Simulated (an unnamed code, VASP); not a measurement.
# Cross-check of HfO2 between VASP and the unnamed code

Wanted: the spread between two codes on one cell, functional and k mesh. The cell is taken from a series of runs on this material, whose earlier steps may have relaxed, scaled, displaced or heated it; both programs get it as it stands.

Calculated with the unnamed code; plane waves, with VASP 6.6.1 beside it; HSE06.

### 1. Starting point

It takes space group P2_1/c (No. 14, monoclinic). Conventional cell: a = 5.169 Å, b = 5.238 Å, c = 5.337 Å, α = 90.00°, β = 99.35°, γ = 90.00°. Nearest to Hf lie 7 O at 2.06 to 2.28 Å. Nearest to O lie 4 Hf at 2.16 to 2.28 Å. O has 3 Hf at 2.06 to 2.15 Å nearest. Farther neighbours and most contacts between anions are not listed.

### 2. The unnamed code: single point, HSE06

The unnamed code runs on its PAW soft_1 files.

With cell and atoms fixed, the geometry can't cause a difference; cores, projectors, grids and the points listed under the comparison can.

input.yaml reads:

```yaml
crystal:
  lattice:
    - [5.16918, 0.0, 0.0]
    - [0.0, 5.237557, 0.0]
    - [-0.8672496904, 0.0, 5.266005812]
  atoms:
    - { symbol: Hf, position: [0.2755203869, 0.0427917412, 0.2084812431] }
    - { symbol: Hf, position: [0.7244796131, 0.5427917412, 0.2915187569] }
    - { symbol: Hf, position: [0.7244796131, 0.9572082588, 0.7915187569] }
    - { symbol: Hf, position: [0.2755203869, 0.4572082588, 0.7084812431] }
    - { symbol: O, position: [0.4497578707, 0.7576359636, 0.4767900798] }
    - { symbol: O, position: [0.5502421293, 0.2576359636, 0.0232099202] }
    - { symbol: O, position: [0.5502421293, 0.2423640364, 0.5232099202] }
    - { symbol: O, position: [0.4497578707, 0.7423640364, 0.9767900798] }
    - { symbol: O, position: [0.068270057, 0.3308605042, 0.346789595] }
    - { symbol: O, position: [0.931729943, 0.8308605042, 0.153210405] }
    - { symbol: O, position: [0.931729943, 0.6691394958, 0.653210405] }
    - { symbol: O, position: [0.068270057, 0.1691394958, 0.846789595] }
kpoints:
  mp_grid: { grid: [4, 4, 4] }
  band_path:
    path:
      - [0.0, 0.0, 0.0]
      - [0.0, 0.5, 0.0]
      - [0.0, 0.5, 0.5]
      - [0.0, 0.0, 0.5]
      - [-0.5, 0.0, 0.5]
      - [-0.5, 0.5, 0.5]
      - [-0.5, 0.5, 0.0]
      - [-0.5, 0.0, 0.0]
    npoints: 1
hamiltonian:
  xc: hse06
  pseudopotentials: { kind: paw, paw: { folder: soft_1 } }
scf:
  occupations: { method: fixed }
  n_extra_bands: 8
output:
  eigenvalues: true
```

Started as:

```bash
> dft run input.yaml --threads 2 --pin off --max-ram 73728MiB --backend cuda --events-out ev --progress --plain --runs-dir out --devices 1 --max-vram 13GiB
```

Numbers of over 12 decimals in the logs are rounded to 6 here.

What it wrote:

```text
scf.n_extra_bands = 8 over 76 filled bands (N_el = 152.0): the run solves 84 bands
GPUs: using 1 of 1 available (devices: 1).
Engine: dft, x86_64-unknown-linux-gnu
Pseudopotentials: kind: paw
Pseudopotential: Hf, paw, valence charge 26, recommended cutoff 420 eV (normal), soft_1/Hf.paw
Pseudopotential: O, paw, valence charge 6, recommended cutoff 420 eV (normal), soft_1/O.paw
Functional definition: HSE06
  parameter a = 0.25
  parameter omega = 0.11/bohr
  exchange = pbe_x - a*pbe_x_sr(omega) + a*exact_x_sr(omega)
  correlation = pbe_c
davidson cushion auto → on  (no smearing: the cushion is to keep the highest requested band from converging to the state above it; pin scf.eigensolver.cushion to override)
device memory: the entry about to start is reckoned to put 2.4 GiB on a device that reports 52.9 GiB free (of which the cap on the GPU budget leaves the run 13.0 GiB)
GPU FFT provider: cuFFT
GPU libraries: cuBLAS 13.8.2, cuFFT 12.4.0, cuSOLVER 12.3.4
Crystal: 12 atoms, lattice volume = 142.571 Å³
Basis set: ecut = 420 eV, 2801 PW (Γ)
Bands: 84, of which v1, the nominal top of the filled ones, is band 76 counted from 1 (75 counted from 0)
Symmetry: 4 space group operations
Space group: P21/c (ITA 14), of the structure as read, at distance tolerance 5.2e-5 Å
k-points: 30 of 64
Non-local potential: Hf, projectors of the file, l = 0: 3, l = 1: 2, l = 2: 2, l = 3: 3
Non-local potential: O, projectors of the file, l = 0: 2, l = 1: 2, l = 2: 1
PAW form: soft (Blöchl's): semilocal exchange-correlation on the pseudo side does not see the compensation charge
PAW frozen core: Hf, regenerated for the run's functional, and the local potential with it (the file was generated under x = pbe(κ = 0.804, μ = 0.219515), c = pbe(β = 0.066725))
PAW frozen core: O, regenerated for the run's functional, and the local potential with it (the file was generated under x = pbe(κ = 0.804, μ = 0.219515), c = pbe(β = 0.066725))
PAW one-centre angular grid: Hf, 590 points (default); XC on 64 Gauss nodes
PAW one-centre angular grid: O, 110 points (default); XC on 96 Gauss nodes
Initial density: superposition of atomic densities (chi_scale 0.1, normalization cell, long waves kept (reshape's long-wave potential 0.02 eV rms))
Initial wavefunctions: pseudopotential atomic-orbital guess
GPU buffer pool allocated for 46656 grid points (all kernels)
GPU transforms: local potential and band sums: pruned to the plane-wave sphere, on 36×36×36
Functional: x = pbe(κ = 0.804, μ = 0.219515), c = pbe(β = 0.066725), warm-up for x = pbe(κ = 0.804, μ = 0.219515) + 0.25 (exact − pbe) at short range (hse, ω = 0.207870 Å⁻¹), c = pbe(β = 0.066725); HSE06 as pw.x's `hse` composes it (authors' and Libxc's form: `xc: wpbeh`)
SCF iter   1: F=—  HF=-67452.172096 eV  |F-HF|=—  |Δ(HF+E_count)|=         —  Δρ=8.43e-2  dr2=8.00e0  ethr=1.00e-1  ⟨swp⟩=3.2  Hψ=7039  notcnv=0
preconditioner: auto → none  [insulator: Δε(μ)=3.185 eV  Ē_g=18.141 eV  n_scr=52 (ndim 8)  ℏωp=37.3 eV  f_vac=0.012]
SCF iter   2: F=—  HF=-67450.388991 eV  |F-HF|=—  |Δ(HF+E_count)|=    1.78e0  Δρ=3.67e-2  dr2=1.58e0  ethr=5.27e-3  ⟨swp⟩=4.0  Hψ=7958  notcnv=0
SCF iter   3: F=—  HF=-67450.195079 eV  |F-HF|=—  |Δ(HF+E_count)|=   1.94e-1  Δρ=2.76e-2  dr2=6.20e-1  ethr=1.04e-3  ⟨swp⟩=3.3  Hψ=7597  notcnv=0  defer=1
iter 4 solved again at ethr=1.81e-5 eV; its pass at ethr=4.08e-4 eV (dr2=2.75e-2 eV) is discarded
SCF iter   4: F=—  HF=-67450.103378 eV  |F-HF|=—  |Δ(HF+E_count)|=   9.17e-2  Δρ=6.09e-3  dr2=2.82e-2  ethr=1.81e-5  ⟨swp⟩=3.0  Hψ=12276  notcnv=0
SCF iter   5: F=—  HF=-67450.118612 eV  |F-HF|=—  |Δ(HF+E_count)|=   1.52e-2  Δρ=3.10e-3  dr2=5.47e-3  ethr=1.81e-5  ⟨swp⟩=3.0  Hψ=5987  notcnv=0
SCF iter   6: F=—  HF=-67450.123749 eV  |F-HF|=—  |Δ(HF+E_count)|=   5.14e-3  Δρ=2.35e-3  dr2=8.27e-3  ethr=3.60e-6  ⟨swp⟩=4.0  Hψ=7738  notcnv=0
SCF iter   7: F=-67450.121917 eV  HF=-67450.121947 eV  |F-HF|=3.05e-5  |Δ(HF+E_count)|=   1.80e-3  Δρ=2.97e-4  dr2=6.02e-5  ethr=3.60e-6  ⟨swp⟩=3.5  Hψ=6421  notcnv=0
SCF 1 stopped early in 7 iterations: F = -67450.121917 eV  dr2 = 6.02e-5
  greatest PAW one-centre occupation: 0.999 electrons in one spin orbital (limit 2), on the Hf atom at site 3 (counted from 0), in its partial waves of l = 0
device memory: the entry about to start is reckoned to put 3.3 GiB (of the 3.4 GiB reckoned in all, the device holds 0.1 GiB already) on a device that reports 52.8 GiB free (of which the cap on the GPU budget leaves the run 12.9 GiB)
GPU FFT provider: cuFFT
GPU libraries: cuBLAS 13.8.2, cuFFT 12.4.0, cuSOLVER 12.3.4
Initial density: handed on by an earlier stage of this run
Initial wavefunctions: those handed on with the density
GPU buffer pool allocated for 46656 grid points (all kernels)
GPU transforms: local potential and band sums: pruned to the plane-wave sphere, on 36×36×36
Functional: x = pbe(κ = 0.804, μ = 0.219515) + 0.25 (exact − pbe) at short range (hse, ω = 0.207870 Å⁻¹), c = pbe(β = 0.066725); HSE06 as pw.x's `hse` composes it (authors' and Libxc's form: `xc: wpbeh`)
Exchange kernel: α = 0.2500, screened, ω = 0.2079 Å⁻¹, Wigner–Seitz truncation, v(0) = 1045.9970 eV·Å³, q-mesh 4×4×4, nearest image of the exchange supercell L = 20.68 Å, pair-density grid 30×30×30, without the augmentation charges, whose exchange is taken in its separable form by FFT convolution over the k-point mesh (sized by the pseudopotential files, 36×36×36 at the most), smooth part of the exact exchange by density-matrix convolution in up to 6.02 GiB of GPU memory as planned if the GPU has room (build and FFT work areas not counted)
Frozen-core exchange: fock
SCF iter   1: F=—  HF=-67450.692549 eV  |F-HF|=—  |Δ(HF+E_count)|=         —  Δρ=1.06e-2  dr2=1.73e-1  ethr=3.96e-7  ⟨swp⟩=8.1  Hψ=14102  notcnv=0
preconditioner: auto → none  [insulator: Δε(μ)=5.821 eV  Ē_g=20.471 eV  n_scr=52 (ndim 8)  ℏωp=37.3 eV  f_vac=0.084]
SCF iter   2: F=—  HF=-67450.484789 eV  |F-HF|=—  |Δ(HF+E_count)|=   2.08e-1  Δρ=7.49e-3  dr2=5.05e-2  ethr=3.96e-7  ⟨swp⟩=5.1  Hψ=11711  notcnv=0
[...]
SCF iter   5: F=—  HF=-67450.550837 eV  |F-HF|=—  |Δ(HF+E_count)|=   4.83e-3  Δρ=1.21e-3  dr2=2.96e-3  ethr=3.96e-7  ⟨swp⟩=4.0  Hψ=8993  notcnv=0
SCF iter   6: F=—  HF=-67450.549886 eV  |F-HF|=—  |Δ(HF+E_count)|=   9.51e-4  Δρ=3.77e-4  dr2=4.37e-4  ethr=3.96e-7  ⟨swp⟩=4.0  Hψ=7551  notcnv=0
SCF iter   7: F=—  HF=-67450.551391 eV  |F-HF|=—  |Δ(HF+E_count)|=   1.51e-3  Δρ=3.47e-4  dr2=1.98e-4  ethr=1.70e-7  ⟨swp⟩=4.0  Hψ=8309  notcnv=0
SCF iter   8: F=-67450.551315 eV  HF=-67450.551318 eV  |F-HF|=3.05e-6  |Δ(HF+E_count)|=   7.29e-5  Δρ=3.71e-5  dr2=7.95e-6  ethr=1.26e-7  ⟨swp⟩=3.1  Hψ=6487  notcnv=0
SCF 2 stopped early in 8 iterations: F = -67450.551315 eV  dr2 = 7.95e-6
  greatest PAW one-centre occupation: 1.001 electrons in one spin orbital (limit 2), on the Hf atom at site 3 (counted from 0), in its partial waves of l = 0
hybrid outer 1: dexx = +9.127e-2 eV, tail = 3.94e-3 eV
GPU FFT provider: cuFFT
GPU libraries: cuBLAS 13.8.2, cuFFT 12.4.0, cuSOLVER 12.3.4
GPU buffer pool allocated for 46656 grid points (all kernels)
GPU transforms: local potential and band sums: pruned to the plane-wave sphere, on 36×36×36
Exchange kernel: α = 0.2500, screened, ω = 0.2079 Å⁻¹, Wigner–Seitz truncation, v(0) = 1045.9970 eV·Å³, q-mesh 4×4×4, nearest image of the exchange supercell L = 20.68 Å, pair-density grid 30×30×30, without the augmentation charges, whose exchange is taken in its separable form by FFT convolution over the k-point mesh (sized by the pseudopotential files, 36×36×36 at the most), smooth part of the exact exchange by density-matrix convolution in up to 6.02 GiB of GPU memory as planned if the GPU has room (build and FFT work areas not counted)
Frozen-core exchange: fock
SCF iter   1: F=—  HF=-67450.548638 eV  |F-HF|=—  |Δ(HF+E_count)|=         —  Δρ=1.79e-4  dr2=2.98e-5  ethr=1.30e-5  ⟨swp⟩=2.1  Hψ=5553  notcnv=0
preconditioner: auto → none  [insulator: Δε(μ)=5.634 eV  Ē_g=20.222 eV  n_scr=52 (ndim 8)  ℏωp=37.3 eV  f_vac=0.090]
iter 2 solved again at ethr=1.63e-9 eV; its pass at ethr=1.89e-8 eV (dr2=2.47e-6 eV) is discarded
SCF iter   2: F=—  HF=-67450.548658 eV  |F-HF|=—  |Δ(HF+E_count)|=   2.03e-5  Δρ=5.17e-5  dr2=2.84e-6  ethr=1.63e-9  ⟨swp⟩=2.0  Hψ=14218  notcnv=0
SCF iter   3: F=—  HF=-67450.548658 eV  |F-HF|=—  |Δ(HF+E_count)|=   1.77e-7  Δρ=2.15e-5  dr2=2.94e-7  ethr=1.63e-9  ⟨swp⟩=3.0  Hψ=6600  notcnv=0
SCF iter   4: F=—  HF=-67450.548660 eV  |F-HF|=—  |Δ(HF+E_count)|=   2.15e-6  Δρ=2.31e-5  dr2=5.72e-7  ethr=9.43e-11  ⟨swp⟩=5.3  Hψ=9207  notcnv=0
SCF iter   5: F=-67450.548660 eV  HF=-67450.548660 eV  |F-HF|=1.43e-9  |Δ(HF+E_count)|=   1.69e-7  Δρ=1.15e-6  dr2=3.33e-9  ethr=9.43e-11  ⟨swp⟩=4.0  Hψ=7494  notcnv=0
SCF 3 converged in 5 iterations: F = -67450.548660 eV  dr2 = 3.33e-9
  greatest PAW one-centre occupation: 1.002 electrons in one spin orbital (limit 2), on the Hf atom at site 3 (counted from 0), in its partial waves of l = 0
hybrid outer 2: dexx = +9.598e-6 eV, tail = 3.32e-7 eV, Δε = 5.91e-3 eV (about 1.67e-4 eV left of the loop's levels)
device memory: the entry about to start is reckoned to put 1.2 GiB on a device that reports 56.3 GiB free (of which the cap on the GPU budget leaves the run 13.0 GiB)
NSCF: frozen V_eff on 8 k-points
hybrid SCF converged: 2 outer / 13 inner (+7 warm-up), last move |dexx| = 9.60e-6 eV, tail = 3.32e-7 eV
Stability not checked: this state was not tested for a lower state beside it, because the functional holds exact exchange (a hybrid, or Hartree-Fock), whose exchange loop this test does not read (fock_operator; see scf.lower_state_search)
Free energy (F): -67450.548658 eV
Frozen-core exchange: fock
Harris-Foulkes:  -67450.548658 eV  (|F-HF|=1.43e-9)
Internal energy: -67450.548658 eV  (E = F + TS)
E sigma→0 (E₀):  -67450.548658 eV
Fermi energy:    11.418479 eV
--- Per-component energies (eV) ---
  E_band       = -650.594886
  E_kinetic    = 2957.076875
  E_local      = -29865.559602  (includes V_loc(G=0)·N_el)
  E_nonlocal   = 605.909107
  E_hartree    = 14158.198423
  E_xc         = -1299.142899
  E_vxc        = -1381.678017  (∫ρ·V_xc dr)
  E_exx        = -617.500466  (= α·E_x^exact, valence–valence)
  E_paw        = -31769.735327  (= ΣΔE_a)
  E_vpaw       = -47.747294  (= ΣTr[D̂ρ^β])
  E_aug_tail   = 0.006459  (compensation charges beyond the density's cutoff)
  E_ewald      = -21624.196878
  E_core_change = 4.395651  (= ΣΔE_core)
  E_smearing   = -0.000000  (= −TS)
  E_closure    = -0.000000  (closes the sum)
  Σ components = -67450.548658   (vs F -67450.548658, Δ=-1.46e-11)
--- Band table (eV; the first three rows and the last of 30) ---
  k-point 0: bands = [... 72 lower, 10.8244, 10.8888, 11.1816, 11.4185, 17.5115, 18.0864, 18.1824, 18.6143, ... 4 higher]
  k-point 1: bands = [... 72 lower, 10.5365, 10.7673, 10.9959, 11.1849, 17.5999, 17.9311, 18.1044, 18.5810, ... 4 higher]
  k-point 2: bands = [... 72 lower, 10.4889, 10.4889, 10.8798, 10.8798, 17.7577, 17.7577, 18.2399, 18.2399, ... 4 higher]
  k-point 29: bands = [... 72 lower, 10.2967, 10.2967, 10.6262, 10.6262, 17.5426, 17.5426, 18.2644, 18.2644, ... 4 higher]
```

Wall time 71 s (1 × NVIDIA H100 80GB HBM3 (shared by up to 6 runs) with 2 threads of AMD EPYC 7R13 (Zen 3), shared host); peak memory 2 GiB.

[end of part 1 of 2]

[Lines on the potential files, build, host, timing and source positions are cut from VASP's logs without a mark.]

[Logs are printed without paths, hosts, clocks, repeated set-up lines and the standing remarks that a program may print on its own settings, such as how far it seeks lower states.]

[Hosts, paths, dates, database ids (printed as entryN), source tags and the programs' standing remarks are cut or masked in the printed files.]

[VASP runs that did not converge can be left out without a line of their own.]
